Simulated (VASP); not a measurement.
# ZnCl3 (P6_3/mmc) in VASP: notebook

ZnCl3 is run at these levels: PBE; tasks: single point.

Everything below comes from runs of VASP 6.6.1. Logs are shortened: lines on timing, memory, paths and dates and some standing lists are left out, and cuts for length are marked.

## 1. The cell of the first run

The structure is hexagonal, space group P6_3/mmc (No. 194). The conventional cell has a = 6.857 Å, b = 6.857 Å, c = 5.479 Å, α = 90.00°, β = 90.00°, γ = 120.00°. Zn (site symmetry -6m2) has 12 Cl at 3.35 to 3.43 Å within 4.4 Å. Cl (site symmetry mm2) has 8 Cl at 3.33 to 3.52 Å and 4 Zn at 3.35 to 3.43 Å within 4.4 Å.

## 2. Single point, PBE

Contents of INCAR:

```
SYSTEM = ZnCl3
  ALGO = Normal
  EDIFF = 1E-6
  ENCUT = 520
  GGA = PE
  ISIF = 2
  ISMEAR = 0
  LASPH = .TRUE.
  LCHARG = .FALSE.
  LREAL = .FALSE.
  LWAVE = .FALSE.
  NBANDS = 43
  NELM = 80
  PREC = Accurate
  SIGMA = 0.1
```

Contents of KPOINTS:

```
k-points
0
G
  3 3 4
  0 0 0
```

Contents of POSCAR:

```
ZnCl3
1.0
    6.8573357100      0.0000000000      0.0000000000
   -3.4286678500      5.9386269200      0.0000000000
    0.0000000000      0.0000000000      5.4786508400
Zn Cl
2 6
Direct
    0.6666666700      0.3333333300      0.2500000000
    0.3333333300      0.6666666700      0.7500000000
    0.1712471800      0.3424943700      0.2500000000
    0.1712471800      0.8287528200      0.2500000000
    0.6575056300      0.8287528200      0.2500000000
    0.3424943700      0.1712471800      0.7500000000
    0.8287528200      0.1712471800      0.7500000000
    0.8287528200      0.6575056300      0.7500000000
```

Potentials or basis: VASP PAW PBE potentials, release 64 (Zn, Cl).

Started as:

```console
$ cat potpaw_PBE.64/Zn/POTCAR potpaw_PBE.64/Cl/POTCAR > POTCAR
$ mpirun -np 1 vasp_std > vasp.out
```

OUTCAR:

```text
SYSTEM = ZnCl3
   EDIFF = 1E-6
   ENCUT = 520
   GGA = PE
   ISIF = 2
   ISMEAR = 0
   LASPH = .TRUE.
   LREAL = .FALSE.
   NELM = 80
   PREC = Accurate

 ion  position               nearest neighbor table
   1  0.667  0.333  0.250-
   2  0.333  0.667  0.750-
   3  0.171  0.342  0.250-
   4  0.171  0.829  0.250-
   5  0.658  0.829  0.250-
   6  0.342  0.171  0.750-
   7  0.829  0.171  0.750-
   8  0.829  0.658  0.750-

  LATTYP: Found a hexagonal cell.
 ALAT       =     6.8573357100
 C/A-ratio  =     0.7989474443

  Lattice vectors:

 A1 = (   6.8573357100,   0.0000000000,   0.0000000000)
 A2 = (  -3.4286678500,   5.9386269200,   0.0000000000)
 A3 = (   0.0000000000,   0.0000000000,   5.4786508400)

Analysis of symmetry for initial positions (statically):
=====================================================================
 Subroutine PRICEL returns:
 Original cell was already a primitive cell.

 Routine SETGRP: Setting up the symmetry group for a
 hexagonal supercell.

 Subroutine GETGRP returns: Found 24 space group operations
 (whereof 12 operations were pure point group operations)
 out of a pool of 24 trial point group operations.

The static configuration has the point symmetry D_3d.
 The point group associated with its full space group is D_6h.

Analysis of symmetry for dynamics (positions and initial velocities):
=====================================================================
 Subroutine PRICEL returns:
 Original cell was already a primitive cell.

 Routine SETGRP: Setting up the symmetry group for a
 hexagonal supercell.

 Subroutine GETGRP returns: Found 24 space group operations
 (whereof 12 operations were pure point group operations)
 out of a pool of 24 trial point group operations.

The dynamic configuration has the point symmetry D_3d.
 The point group associated with its full space group is D_6h.

 Subroutine INISYM returns: Found 24 space group operations
 (whereof 12 operations are pure point group operations),
 and found     1 'primitive' translations

----------------------------------------------------------------------------------------

                                     Primitive cell

  volume of cell :     223.1080

  direct lattice vectors                    reciprocal lattice vectors
     6.857335710  0.000000000  0.000000000     0.145829232  0.084194546  0.000000000
    -3.428667850  5.938626920  0.000000000     0.000000000  0.168389093  0.000000000
     0.000000000  0.000000000  5.478650840     0.000000000  0.000000000  0.182526689

  length of vectors
     6.857335710  6.857335701  5.478650840     0.168389093  0.168389093  0.182526689

  position of ions in fractional coordinates (direct lattice)
     0.666666670  0.333333330  0.250000000
     0.333333330  0.666666670  0.750000000
     0.171247180  0.342494370  0.250000000
     0.171247180  0.828752820  0.250000000
     0.657505630  0.828752820  0.250000000
     0.342494370  0.171247180  0.750000000
     0.828752820  0.171247180  0.750000000
     0.828752820  0.657505630  0.750000000

  ion indices of the primitive-cell ions
   primitive index   ion index
                 1           1
                 2           2
                 3           3
                 4           4
                 5           5
                 6           6
                 7           7
                 8           8

----------------------------------------------------------------------------------------

 KPOINTS: k-points

Automatic generation of k-mesh.
 Grid dimensions read from file:
 generate k-points for:    3    3    4

 Generating k-lattice:

  Cartesian coordinates                     Fractional coordinates (reciprocal lattice)
     0.048609744  0.028064849  0.000000000     0.333333333 -0.000000000  0.000000000
     0.000000000  0.056129698  0.000000000     0.000000000  0.333333333  0.000000000
     0.000000000  0.000000000  0.045631672     0.000000000  0.000000000  0.250000000

  Length of vectors
     0.056129698  0.056129698  0.045631672

  Shift w.r.t. Gamma in fractional coordinates (k-lattice)
     0.000000000  0.000000000  0.000000000

 Subroutine IBZKPT returns following result:
 ===========================================

 Found      9 irreducible k-points:

 Following reciprocal coordinates:
            Coordinates               Weight
  0.000000  0.000000  0.000000      1.000000
  0.333333  0.000000  0.000000      6.000000
  0.333333  0.333333  0.000000      2.000000
  0.000000  0.000000  0.250000      2.000000
  0.333333  0.000000  0.250000     12.000000
  0.333333  0.333333  0.250000      4.000000
  0.000000  0.000000  0.500000      1.000000
  0.333333  0.000000  0.500000      6.000000
  0.333333  0.333333  0.500000      2.000000
   k-points           NKPTS =      9   k-points in BZ     NKDIM =      9   number of bands    NBANDS=     43
   number of dos      NEDOS =    301   number of ions     NIONS =      8
   total plane-waves  NPLWV = 122472
   dimension x,y,z NGX =    54 NGY =   54 NGZ =   42
   dimension x,y,z NGXF=   108 NGYF=  108 NGZF=   84
   ions per type =               2   6
   NGX,Y,Z   is equivalent  to a cutoff of  13.09, 13.09, 12.74 a.u.
   NGXF,Y,Z  is equivalent  to a cutoff of  26.18, 26.18, 25.49 a.u.
 SYSTEM =  ZnCl3
   PREC   = accura    normal or accurate (medium, high low for compatibility)
   ISTART =      0    job   : 0-new  1-cont  2-samecut
   ICHARG =      2    charge: 1-file 2-atom 10-const
   ISPIN  =      1    spin polarized calculation?
   LNONCOLLINEAR =      F non collinear calculations
   LSORBIT =      F    spin-orbit coupling
   LASPH  =      T    aspherical Exc in radial PAW
   ENCUT  =  520.0 eV  38.22 Ry    6.18 a.u.  12.75 12.75 10.19*2*pi/ulx,y,z
   NELM   =     80;   NELMIN=  2; NELMDL= -5     # of ELM steps
   EDIFF  = 0.1E-05   stopping-criterion for ELM
   LREAL  =      F    real-space projection
   EDIFFG = 0.1E-04   stopping-criterion for IOM
   NSW    =      0    number of steps for IOM
   IBRION =     -1    ionic relax: 0-MD 1-quasi-New 2-CG
   NFREE  =      0    steps in history (QN), initial steepest desc. (CG)
   ISIF   =      2    stress and relaxation
   ISYM   =      2    0-nonsym 1-usesym 2-fastsym
   POTIM  = 0.5000    time-step for ionic-motion
   TEBEG  =    0.0;   TEEND  =   0.0 temperature during run
   PSTRESS=    0.0 pullay stress
   NELECT =      66.0000    total number of electrons
   NUPDOWN=      -1.0000    fix difference up-down
   EMIN   =  10.00;   EMAX   =-10.00  energy-range for DOS
   EFERMI =   0.00;   METHOD = LEGACY
   ISMEAR =     0;   SIGMA  =   0.10  broadening in eV -4-tet -1-fermi 0-gaus
   EFERMI_NEDOS =   21; number of points for ismear=-14 and -15
   IALGO  =     38    algorithm
   IMIX   =      4    mixing-type and parameters
     AMIX     =   0.40;   BMIX     =  1.00
     AMIX_MAG =   1.60;   BMIX_MAG =  1.00
  volume/ion in A,a.u.               =      27.89       188.20
  Fermi-wavevector in a.u.,A,eV,Ry     =   1.090815  2.061342 16.189266  1.189877
  Thomas-Fermi vector in A             =   2.227047
   LORBIT       =      0    0 simple, 1 ext, 2 COOP (PROOUT), +10 PAW based schemes
   GGA     = PE    functional components
   LHFCALC =     F    Hartree Fock is set to
   AEXX    =    0.0000 exact exchange contribution
   IVDW    =     0    specifies the selected vdW correction
   LEPSILON=     F    determine dielectric tensor
   LRPA    =     F    only Hartree local field effects (RPA)
 non-spin polarized calculation
 Gauss-broadening in eV      SIGMA  =   0.10
  energy-cutoff  :      520.00
  volume of cell :      223.11
 maximum number of plane-waves:      6039
 NGX is ok and might be reduce to    54
   NGX = 25   NGY = 25   NGZ = 21

 number of electron      66.0000002 magnetization

 Free energy of the ion-electron system (eV)
  ---------------------------------------------------
  ext. energy  EPLUGINS =         0.00000000
  ---------------------------------------------------
  free energy    TOTEN  =       -10.15523804 eV

  energy without entropy =      -10.05748302  energy(sigma->0) =      -10.10636053

 E-fermi :  -0.7208     XC(G=0):  -8.3066

 val. band max:       -0.7269045599   @ k =   0.3333   0.0000   0.5000
 cond. band min:      -0.6987647534   @ k =   0.0000   0.0000   0.2500
 fundamental gap:      0.0281398066
 Fermi energy:        -0.7207907394

 k-point     1 :       0.0000    0.0000    0.0000
  band No.  band energies     occupation
      1     -14.3725      2.00000
      2     -13.7448      2.00000
      3     -13.7413      2.00000
      4     -13.7413      2.00000
      5     -13.4665      2.00000
      6     -13.4665      2.00000
[... 35 lines left out ...]
     42       5.8759      0.00000
     43       8.3962      0.00000

 k-point     2 :       0.3333    0.0000    0.0000
  band No.  band energies     occupation
      1     -14.2406      2.00000
      2     -13.9268      2.00000
      3     -13.7565      2.00000
      4     -13.7069      2.00000
      5     -13.4738      2.00000
      6     -13.4518      2.00000
[... 35 lines left out ...]
     42       5.6667      0.00000
     43       8.7499      0.00000

 k-point     3 :       0.3333    0.3333    0.0000
  band No.  band energies     occupation
      1     -14.0734      2.00000
      2     -13.9801      2.00000
      3     -13.9801      2.00000
      4     -13.5357      2.00000
      5     -13.5357      2.00000
      6     -13.4632      2.00000
[... 229 lines left out ...]
      6     -13.6041      2.00000
[... 35 lines left out ...]
     42       5.6711      0.00000
     43       9.1710      0.00000

 k-point     9 :       0.3333    0.3333    0.5000
  band No.  band energies     occupation
      1     -13.9038      2.00000
      2     -13.9038      2.00000
      3     -13.7825      2.00000
      4     -13.7825      2.00000
      5     -13.6071      2.00000
      6     -13.6071      2.00000
[... 35 lines left out ...]
     42       5.4525      0.00000
     43       9.7778      0.00000

------------------------ aborting loop because EDIFF is reached ----------------------------------------

  FORCE on cell =-STRESS in cart. coord.  units (eV):
  Direction    XX          YY          ZZ          XY          YZ          ZX
  --------------------------------------------------------------------------------------
  -------------------------------------------------------------------------------------
  Total       -7.6575093     -7.6575093     -8.9932353     -0.0000000      0.0000000      0.0000000
  in kB      -54.9899136    -54.9899135    -64.5819960     -0.0000000      0.0000000      0.0000000
  external PRESSURE =     -58.1872744 kB  Pullay stress =       0.0000000 kB

 VOLUME and BASIS-vectors are now :
 -----------------------------------------------------------------------------
  energy-cutoff  :      520.00
  volume of cell :      223.11
      direct lattice vectors                 reciprocal lattice vectors
     6.857335710  0.000000000  0.000000000     0.145829232  0.084194546  0.000000000
    -3.428667850  5.938626920  0.000000000     0.000000000  0.168389093  0.000000000
     0.000000000  0.000000000  5.478650840     0.000000000  0.000000000  0.182526689

 POSITION                                       TOTAL-FORCE (eV/Angst)
 -----------------------------------------------------------------------------------
      3.42867      1.97954      1.36966        -0.000000      0.000000     -0.000000
     -0.00000      3.95908      4.10899        -0.000000      0.000000     -0.000000
     -0.00000      2.03395      1.36966         0.000000      0.442631      0.000000
     -1.66722      4.92165      1.36966         0.383330     -0.221316      0.000000
      1.66722      4.92165      1.36966        -0.383330     -0.221316      0.000000
      1.76145      1.01697      4.10899         0.383330      0.221316      0.000000
      5.09589      1.01697      4.10899        -0.383330      0.221316     -0.000000
      3.42867      3.90468      4.10899        -0.000000     -0.442631     -0.000000
 -----------------------------------------------------------------------------------
    total drift:                               -0.000036      0.000021      0.000000

  FREE ENERGIE OF THE ION-ELECTRON SYSTEM (eV)
  ---------------------------------------------------
  free  energy   TOTEN  =       -10.1552380426 eV

  energy  without entropy=      -10.0574830183  energy(sigma->0) =      -10.10636053
```

Run time: 1.8 min. Hardware: 1 thread of Intel Xeon Platinum 8259CL at 2.50GHz (Skylake/Cascade Lake), shared host; peak memory 0.36 GiB.

Results:

```yaml
Free_energy: -10.1552 eV
Pressure: -5.8 GPa
Largest_force: 0.443 eV/Å
Band_gap_on_the_k_mesh: zero (band 33 reaches -0.69 eV, above the bottom of band 34 at -0.88 eV)
```

Forces on the atoms (eV/Å):
```
Zn   0.000  0.000  0.000
Zn   0.000  0.000  0.000
Cl   0.000  0.443  0.000
Cl   0.383 -0.221  0.000
Cl  -0.383 -0.221  0.000
Cl   0.383  0.221  0.000
Cl  -0.383  0.221  0.000
Cl   0.000 -0.443  0.000
```

[end of part 1 of 2]
